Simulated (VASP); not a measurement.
# VASP on Mg3ScAlCo: levels and jobs varied, part 4 of 6

Aim: see what Mg3ScAlCo gives as the level of theory, the job and the settings change. The cell is invented: it takes the structure of a Materials Project entry for YAlCo4 (space group 187 there), with some of its atoms replaced by other elements, volume scaled by an estimate. It may not be a known or stable phase. Left out of this account: 1 further run (ase bfgs: it ended without a result to show).

VASP 6.6.1, plane waves and PAW; the level of theory is named at each step.

Still holding for the runs below: The k-mesh is coarse for a metal.

So far, pressure (GPa): step 2 (relaxation of the start cell, PBE) -0.0575; step 3 (reference run, PBE) -0.0738; step 4 (density of states (RPBE + D3, atoms displaced), RPBE with D3) 0.183.

### 5. Full relaxation (RPBE + D3(BJ), through ASE)

This step: RPBE with D3(BJ), spin-polarised from a ferromagnetic start (one magnetic atom a cell); plane waves and PAW (Co, Sc_sv, Al, Mg); invented cell (VASP 6.6.1).

The start need not lie at this functional's minimum. ISIF = 3 frees volume, shape and positions, and EDIFFG sets the threshold on forces and stress at which the search stops. D3 with Becke-Johnson damping keeps a finite attraction at short range.

run.py

```python
import numpy as np
from ase.calculators.vasp import Vasp
from ase.io import read

atoms = read('Mg3ScAlCo.cif')

calc = Vasp(
    xc='rpbe',
    pp='PBE',
    prec='Accurate',
    encut=400,
    ediff=1e-06,
    nelm=100,
    ismear=0,
    sigma=0.01,
    lreal=False,
    algo='Normal',
    ivdw=12,
    ispin=2,
    lmaxmix=4,
    lorbit=11,
    lwave=False,
    lcharg=False,
    kpar=2,
    ibrion=2,
    nsw=60,
    isif=3,
    ediffg=-0.01,
    pp_version='64',
    setups={'Co': '', 'Sc': '_sv', 'Al': '', 'Mg': ''},
    kpts=(6, 6, 6),
    gamma=True,
    txt='vasp.out',
    magmom=[0.09, 0.0, 0.0, 0.0, 0.0, 0.0],
)
atoms.calc = calc

print("energy (eV):", round(atoms.get_potential_energy(), 6))
print("Fermi level (eV):", round(calc.get_fermi_level(), 4))
print("forces (eV/A):")
print(np.round(atoms.get_forces(), 4))
print("stress (GPa, Voigt, tension positive):", np.round(atoms.get_stress() * 160.21766, 3))
print("magnetic moment (muB):", round(atoms.get_magnetic_moment(), 3))
print("cell (A, degrees):", np.round(atoms.cell.cellpar(), 4))
print("volume (A^3):", round(atoms.get_volume(), 4))
print("positions:")
print(np.round(atoms.get_scaled_positions(), 5))
```

Mg3ScAlCo.cif

```cif
data_Mg3ScAlCo
_cell_length_a 5.41191241
_cell_length_b 5.41191232
_cell_length_c 4.52932904
_cell_angle_alpha 90.00000000
_cell_angle_beta 90.00000000
_cell_angle_gamma 120.00000052
_space_group_name_H-M_alt 'P1'
_space_group_name_Hall 'P 1'
_space_group_IT_number 1
loop_
_space_group_symop_operation_xyz
'x,y,z'
loop_
_atom_site_label
_atom_site_type_symbol
_atom_site_symmetry_multiplicity
_atom_site_Wyckoff_symbol
_atom_site_fract_x
_atom_site_fract_y
_atom_site_fract_z
_atom_site_occupancy
Co1 Co 1 a 0.3333333300 0.6666666700 0.0000000000 1
Sc1 Sc 1 a 0.6666666700 0.3333333300 0.0000000000 1
Al1 Al 1 a 0.0000000000 0.0000000000 0.0000000000 1
Mg1 Mg 1 a 0.6582031009 0.8291015455 0.5000000000 1
Mg2 Mg 1 a 0.1708984545 0.8291015455 0.5000000000 1
Mg3 Mg 1 a 0.1708984545 0.3417968991 0.5000000000 1
```

PAW data sets: Co, Sc_sv, Al and Mg (PBE family, release 64).

Launch:

```sh
> export ASE_VASP_COMMAND="mpirun -np 2 vasp_std"
> python run.py
```

The program printed:

```text
energy (eV): -31.052356
Fermi level (eV): 6.1969
forces (eV/A):
[[-0.      0.     -0.    ]
 [-0.      0.     -0.    ]
 [-0.     -0.     -0.    ]
 [-0.0014 -0.0008  0.    ]
 [ 0.0014 -0.0008  0.    ]
 [ 0.      0.0016 -0.    ]]
stress (GPa, Voigt, tension positive): [-0.014 -0.014 -0.036 -0.    -0.    -0.   ]
magnetic moment (muB): 0.0
cell (A, degrees): [  4.9692   4.9692   4.2542  90.      90.     120.    ]
volume (A^3): 90.9751
positions:
[[0.33333 0.66667 0.     ]
 [0.66667 0.33333 0.     ]
 [0.      0.      0.     ]
 [0.65979 0.82989 0.5    ]
 [0.17011 0.82989 0.5    ]
 [0.17011 0.34021 0.5    ]]
```

It took 2 min on 2 MPI ranks of Intel Xeon 6975P-C (Granite Rapids), shared host; peak memory 0.56 GiB.

The INCAR that ASE wrote:

```
ENCUT = 400.000000
SIGMA = 0.010000
EDIFF = 1.00e-06
EDIFFG = -1.00e-02
ALGO = Normal
GGA = RP
PREC = Accurate
IBRION = 2
ISIF = 3
ISMEAR = 0
ISPIN = 2
KPAR = 2
LMAXMIX = 4
LORBIT = 11
NELM = 100
NSW = 60
IVDW = 12
MAGMOM = 1*0.0900 5*0.0000
LCHARG = .FALSE.
LWAVE = .FALSE.
LREAL = .FALSE.
```

The KPOINTS that ASE wrote:

```
KPOINTS created by Atomic Simulation Environment
0
Gamma
6 6 6
0 0 0
```

vasp.out:

```text
[banner, memory and clock lines left out]
running    2 mpi-ranks, on    1 nodes
 distrk:  each k-point on    1 cores,    2 groups
 distr:  one band on    1 cores,    1 groups

 POSCAR found type information on POSCAR CoScAlMg
 POSCAR found :  4 types and       6 ions
 [... a notice as in an earlier step ...]

 LDA part: xc-table for (Slater+PW92), standard interpolation
 POSCAR, INCAR and KPOINTS ok, starting setup
 FFT: planning ... GRIDC
 FFT: planning ... GRID_SOFT
 FFT: planning ... GRID
 WAVECAR not read
 entering main loop
       N       E                     dE             d eps       ncg     rms          rms(c)
DAV:   1     0.209139461762E+03    0.20914E+03   -0.10395E+04  2120   0.113E+03
DAV:   2    -0.109421786425E+02   -0.22008E+03   -0.21716E+03  2428   0.436E+02
DAV:   3    -0.216410778883E+02   -0.10699E+02   -0.10217E+02  3070   0.959E+01
DAV:   4    -0.220815854985E+02   -0.44051E+00   -0.43028E+00  2958   0.160E+01
DAV:   5    -0.220950539534E+02   -0.13468E-01   -0.13369E-01  2988   0.314E+00    0.997E+00
DAV:   6    -0.238554542006E+02   -0.17604E+01   -0.62336E+01  3112   0.826E+01    0.182E+01
DAV:   7    -0.196847619376E+02    0.41707E+01   -0.29228E+01  3156   0.697E+01    0.934E+00
DAV:   8    -0.195360790118E+02    0.14868E+00   -0.78382E+00  3208   0.251E+01    0.438E+00
DAV:   9    -0.193523886286E+02    0.18369E+00   -0.12267E+00  3278   0.109E+01    0.112E+00
DAV:  10    -0.193479878434E+02    0.44008E-02   -0.24851E-01  3656   0.467E+00    0.620E-01
DAV:  11    -0.193398809768E+02    0.81069E-02   -0.87125E-02  3592   0.265E+00    0.195E-01
DAV:  12    -0.193396610078E+02    0.21997E-03   -0.22368E-03  3096   0.451E-01    0.998E-02
DAV:  13    -0.193395235620E+02    0.13745E-03   -0.21751E-03  3796   0.417E-01    0.407E-02
DAV:  14    -0.193395171626E+02    0.63994E-05   -0.14078E-04  3572   0.102E-01    0.245E-02
DAV:  15    -0.193395153085E+02    0.18541E-05   -0.31967E-05  2866   0.433E-02    0.855E-03
DAV:  16    -0.193395161286E+02   -0.82016E-06   -0.82269E-06  2688   0.239E-02
   1 F= -.29577928E+02 E0= -.29577746E+02  d E =-.295779E+02  mag=     0.2586
 curvature:   0.00 expect dE= 0.000E+00 dE for cont linesearch  0.000E+00
 trial: gam= 0.00000 g(F)=  0.156E-02 g(S)=  0.327E+01 ort = 0.000E+00 (trialstep = 0.100E+01)
 search vector abs. value=  0.327E+01
 bond charge predicted
       N       E                     dE             d eps       ncg     rms          rms(c)
DAV:   1    -0.547029860373E+02   -0.35363E+02   -0.59861E+02  2474   0.328E+02    0.589E+01
DAV:   2    -0.108571705832E+03   -0.53869E+02   -0.14917E+03  3038   0.365E+02    0.207E+02
DAV:   3    -0.616931312253E+02    0.46879E+02   -0.33508E+02  2890   0.141E+02    0.418E+01
DAV:   4    -0.191106977064E+02    0.42582E+02   -0.10452E+02  2460   0.980E+01    0.225E+01
DAV:   5    -0.236990981462E+02   -0.45884E+01   -0.11270E+02  3550   0.112E+02    0.331E+01
DAV:   6    -0.182972215595E+02    0.54019E+01   -0.11642E+02  3660   0.900E+01    0.177E+01
DAV:   7    -0.166556080312E+02    0.16416E+01   -0.97907E+00  3156   0.387E+01    0.783E+00
DAV:   8    -0.167725582476E+02   -0.11695E+00   -0.95932E-01  3288   0.115E+01    0.782E+00
DAV:   9    -0.165074758746E+02    0.26508E+00   -0.94741E-01  3688   0.111E+01    0.412E+00
DAV:  10    -0.165225991012E+02   -0.15123E-01   -0.44170E-02  2876   0.237E+00    0.339E+00
DAV:  11    -0.164957785907E+02    0.26821E-01   -0.13531E-01  3218   0.402E+00    0.130E+00
DAV:  12    -0.164968746266E+02   -0.10960E-02   -0.22639E-02  3806   0.134E+00    0.729E-01
DAV:  13    -0.164961173219E+02    0.75730E-03   -0.12970E-03  3302   0.385E-01    0.569E-01
DAV:  14    -0.164955445496E+02    0.57277E-03   -0.14566E-03  3312   0.385E-01    0.340E-01
DAV:  15    -0.164954769083E+02    0.67641E-04   -0.20613E-04  3406   0.133E-01    0.226E-01
DAV:  16    -0.164954273903E+02    0.49518E-04   -0.98976E-05  3060   0.973E-02    0.183E-01
DAV:  17    -0.164954356296E+02   -0.82393E-05   -0.29082E-05  2966   0.572E-02    0.161E-01
DAV:  18    -0.164954183057E+02    0.17324E-04   -0.22440E-05  3122   0.485E-02    0.124E-01
DAV:  19    -0.164954086405E+02    0.96653E-05   -0.29963E-05  3606   0.523E-02    0.612E-02
DAV:  20    -0.164954080098E+02    0.63065E-06   -0.14763E-06  1336   0.135E-02
   2 F= -.30906308E+02 E0= -.30906080E+02  d E =-.132838E+01  mag=     0.0003
[...]
3 F= -.31036731E+02 E0= -.31036574E+02  d E =-.145880E+01  mag=    -0.0001
[...]
4 F= -.31036288E+02 E0= -.31036137E+02  d E =-.145836E+01  mag=     0.0000
[...]
5 F= -.31051834E+02 E0= -.31051727E+02  d E =-.155457E-01  mag=     0.0000
[...]
6 F= -.31052103E+02 E0= -.31052007E+02  d E =-.158148E-01  mag=     0.0000
[...]
7 F= -.31052399E+02 E0= -.31052303E+02  d E =-.295897E-03  mag=     0.0000
 trial-energy change:   -0.000296  1 .order   -0.000179   -0.000896    0.000539
 step:   0.7109(harm=  0.6143)  dis= 0.00008  next Energy=   -31.052471 (dE=-0.368E-03)
 bond charge predicted
       N       E                     dE             d eps       ncg     rms          rms(c)
DAV:   1    -0.175705568115E+02   -0.19780E-01   -0.11906E-02  2534   0.156E+00    0.273E-01
DAV:   2    -0.175811750816E+02   -0.10618E-01   -0.10311E-01  3020   0.337E+00    0.121E+00
DAV:   3    -0.175697381053E+02    0.11437E-01   -0.75286E-02  2928   0.288E+00    0.420E-02
DAV:   4    -0.175698542147E+02   -0.11611E-03   -0.13433E-03  2370   0.220E-01    0.483E-02
DAV:   5    -0.175698357534E+02    0.18461E-04   -0.16023E-04  3492   0.122E-01    0.119E-02
DAV:   6    -0.175698337916E+02    0.19617E-05   -0.75895E-06  2782   0.298E-02    0.349E-03
DAV:   7    -0.175698333734E+02    0.41830E-06   -0.33894E-07  1118   0.743E-03
   8 F= -.31052452E+02 E0= -.31052356E+02  d E =-.348786E-03  mag=     0.0000
 curvature:  -0.29 expect dE=-0.137E-05 dE for cont linesearch -0.106E-05
 trial: gam= 0.00000 g(F)=  0.358E-06 g(S)=  0.441E-05 ort =-0.581E-04 (trialstep = 0.929E+00)
 search vector abs. value=  0.477E-05
 reached required accuracy - stopping structural energy minimisation
```

OUTCAR, selected parts (step 5):

```text
   k-points           NKPTS =     28   k-points in BZ     NKDIM =     28   number of bands    NBANDS=     18

   NELECT =      29.0000    total number of electrons

 Edisp (eV)  -13.50162

 E-fermi :   6.1969

 spin component 1
 k-point     1 :       0.0000    0.0000    0.0000
  band No.  band energies     occupation
    ...
     11       4.9127      1.00000
     12       4.9281      1.00000
     13       5.1964      1.00000
     14       5.1964      1.00000
     15       5.7143      1.00000
     16       7.0123      0.00000
     17       7.0123      0.00000
     18       7.7510      0.00000

 k-point     2 :       0.1667    0.0000    0.0000
  band No.  band energies     occupation
    ...
     11       4.8742      1.00000
     12       5.0839      1.00000
     13       5.1155      1.00000
     14       5.5344      1.00000
     15       5.9292      1.00000
     16       7.1163      0.00000
     17       7.2084      0.00000
     18       7.7761      0.00000

 Edisp (eV)  -13.48262

  Total       0.00775     0.00775     0.02071     0.00000    -0.00000     0.00000
  in kB       0.13640     0.13640     0.36481     0.00000    -0.00000     0.00000
  external pressure =        0.21 kB  Pullay stress =        0.00 kB

 POSITION                                       TOTAL-FORCE (eV/Angst)
 -----------------------------------------------------------------------------------
     -0.00000      2.86898     -0.00000        -0.000000      0.000000     -0.000000
      2.48461      1.43449     -0.00000        -0.000000      0.000000     -0.000000
      0.00000      0.00000     -0.00000        -0.000000     -0.000000     -0.000000
      1.21666      3.57142      2.12709        -0.001361     -0.000786      0.000000
     -1.21666      3.57142      2.12709         0.001361     -0.000786      0.000000
      0.00000      1.46411      2.12709         0.000000      0.001572     -0.000000
 -----------------------------------------------------------------------------------
    total drift:                               -0.000024      0.000014      0.000000

  FREE ENERGIE OF THE ION-ELECTRON SYSTEM (eV)
  ---------------------------------------------------
  free  energy   TOTEN  =       -31.0524516096 eV

  energy  without entropy=      -31.0522594912  energy(sigma->0) =      -31.05235555

 magnetization (x)
# of ion       s       p       d       tot
------------------------------------------
    1       -0.000  -0.000  -0.000  -0.000
    2        0.000   0.000  -0.000   0.000
    3        0.000   0.000   0.000   0.000
    4        0.000   0.000   0.000   0.000
    5        0.000   0.000   0.000   0.000
    6        0.000   0.000   0.000   0.000
--------------------------------------------------
tot         -0.000   0.000  -0.000  -0.000

[... 4 parts as in an earlier step ...]

[... 14 further parts left out ...]
```

CONTCAR:

```
Co Sc Al Mg
   1.00000000000000
     4.9692222246816637   -0.0000000002267774   -0.0000000000000000
    -2.4846111102752686    4.3034726059649859   -0.0000000000000000
    -0.0000000000000000    0.0000000000000000    4.2541745713539090
  Co              Sc              Al              Mg
     1     1     1     3
Direct
     0.3333333300000021    0.6666666699999979    0.0000000000000000
     0.6666666699999979    0.3333333300000021    0.0000000000000000
     0.0000000000000000    0.0000000000000000    0.0000000000000000
     0.6597850435269301    0.8298925168139066    0.5000000000000000
     0.1701074831869754    0.8298925168139314    0.5000000000000000
     0.1701074831860935    0.3402149564721630    0.5000000000000000
```

After so large a change of volume the plane waves of the start cell no longer fit, so the final stress carries a basis-set error.

Step by step:

| step | energy less that of the first step (eV) | largest force (eV/Å) | pressure (GPa) | volume (Å³) |
| --- | --- | --- | --- | --- |
| 1 | 0.0000 | 0.1039 | -16.23 | 114.89 |
| 2 | -1.3284 | 0.0295 | 7.89 | 85.56 |
| 3 | -1.4588 | 0.0607 | 0.12 | 91.05 |
| 4 | -1.4584 | 0.0627 | -0.38 | 91.49 |
| 5 | -1.4739 | 0.0106 | -0.36 | 91.31 |
| 6 | -1.4742 | 0.0025 | -0.34 | 91.28 |
| 7 | -1.4745 | 0.0034 | 0.20 | 90.86 |
| 8 | -1.4745 | 0.0016 | 0.02 | 90.98 |

| conventional cell, symmetrised | before | after | change |
| --- | --- | --- | --- |
| a (Å) | 5.412 | 4.969 | -8.2 % |
| b (Å) | 5.412 | 4.969 | -8.2 % |
| c (Å) | 4.529 | 4.254 | -6.1 % |
| volume (Å³/atom) | 19.15 | 15.16 | -20.8 % |

Final coordinates:

```cif
data_structure
_symmetry_space_group_name_H-M 'P 1'
_symmetry_Int_Tables_number 1
_cell_length_a 4.9692
_cell_length_b 4.9692
_cell_length_c 4.2542
_cell_angle_alpha 90.000
_cell_angle_beta 90.000
_cell_angle_gamma 120.000
_cell_volume 90.98
loop_
_atom_site_label
_atom_site_type_symbol
_atom_site_fract_x
_atom_site_fract_y
_atom_site_fract_z
_atom_site_occupancy
Co1 Co 0.33333 0.66667 0.00000 1
Sc2 Sc 0.66667 0.33333 0.00000 1
Al3 Al 0.00000 0.00000 0.00000 1
Mg4 Mg 0.65979 0.82989 0.50000 1
Mg5 Mg 0.17011 0.82989 0.50000 1
Mg6 Mg 0.17011 0.34021 0.50000 1
```

Numbers from this step:

* bands: 18
* irreducible k-points: 28
* symmetry operations: 12
* free energy (TOTEN): -31.05 eV
* energy at zero smearing: -31.05 eV
* Fermi energy: 6.197 eV
* pressure: 0.02125 GPa
* SCF cycles over all ionic steps: 83

It ends with a largest force of 0.002 eV/Å and a pressure of 0.02 GPa.

(Continued in part 5 of 6.)

[Lines on the potential files, build, host, timing and source positions are cut from VASP's logs without a mark.]

[Logs are printed without paths, hosts, clocks, repeated set-up lines and the standing remarks that a program may print on its own settings, such as how far it seeks lower states.]

[Hosts, paths, dates, database ids (printed as entryN), source tags and the programs' standing remarks are cut or masked in the printed files.]

[A measured line is paired with the nearest computed mode of its activity, which favours agreement.]

[In band tables of VASP the shares of atoms and orbitals are scaled to a sum of 1 inside the atoms' spheres.]
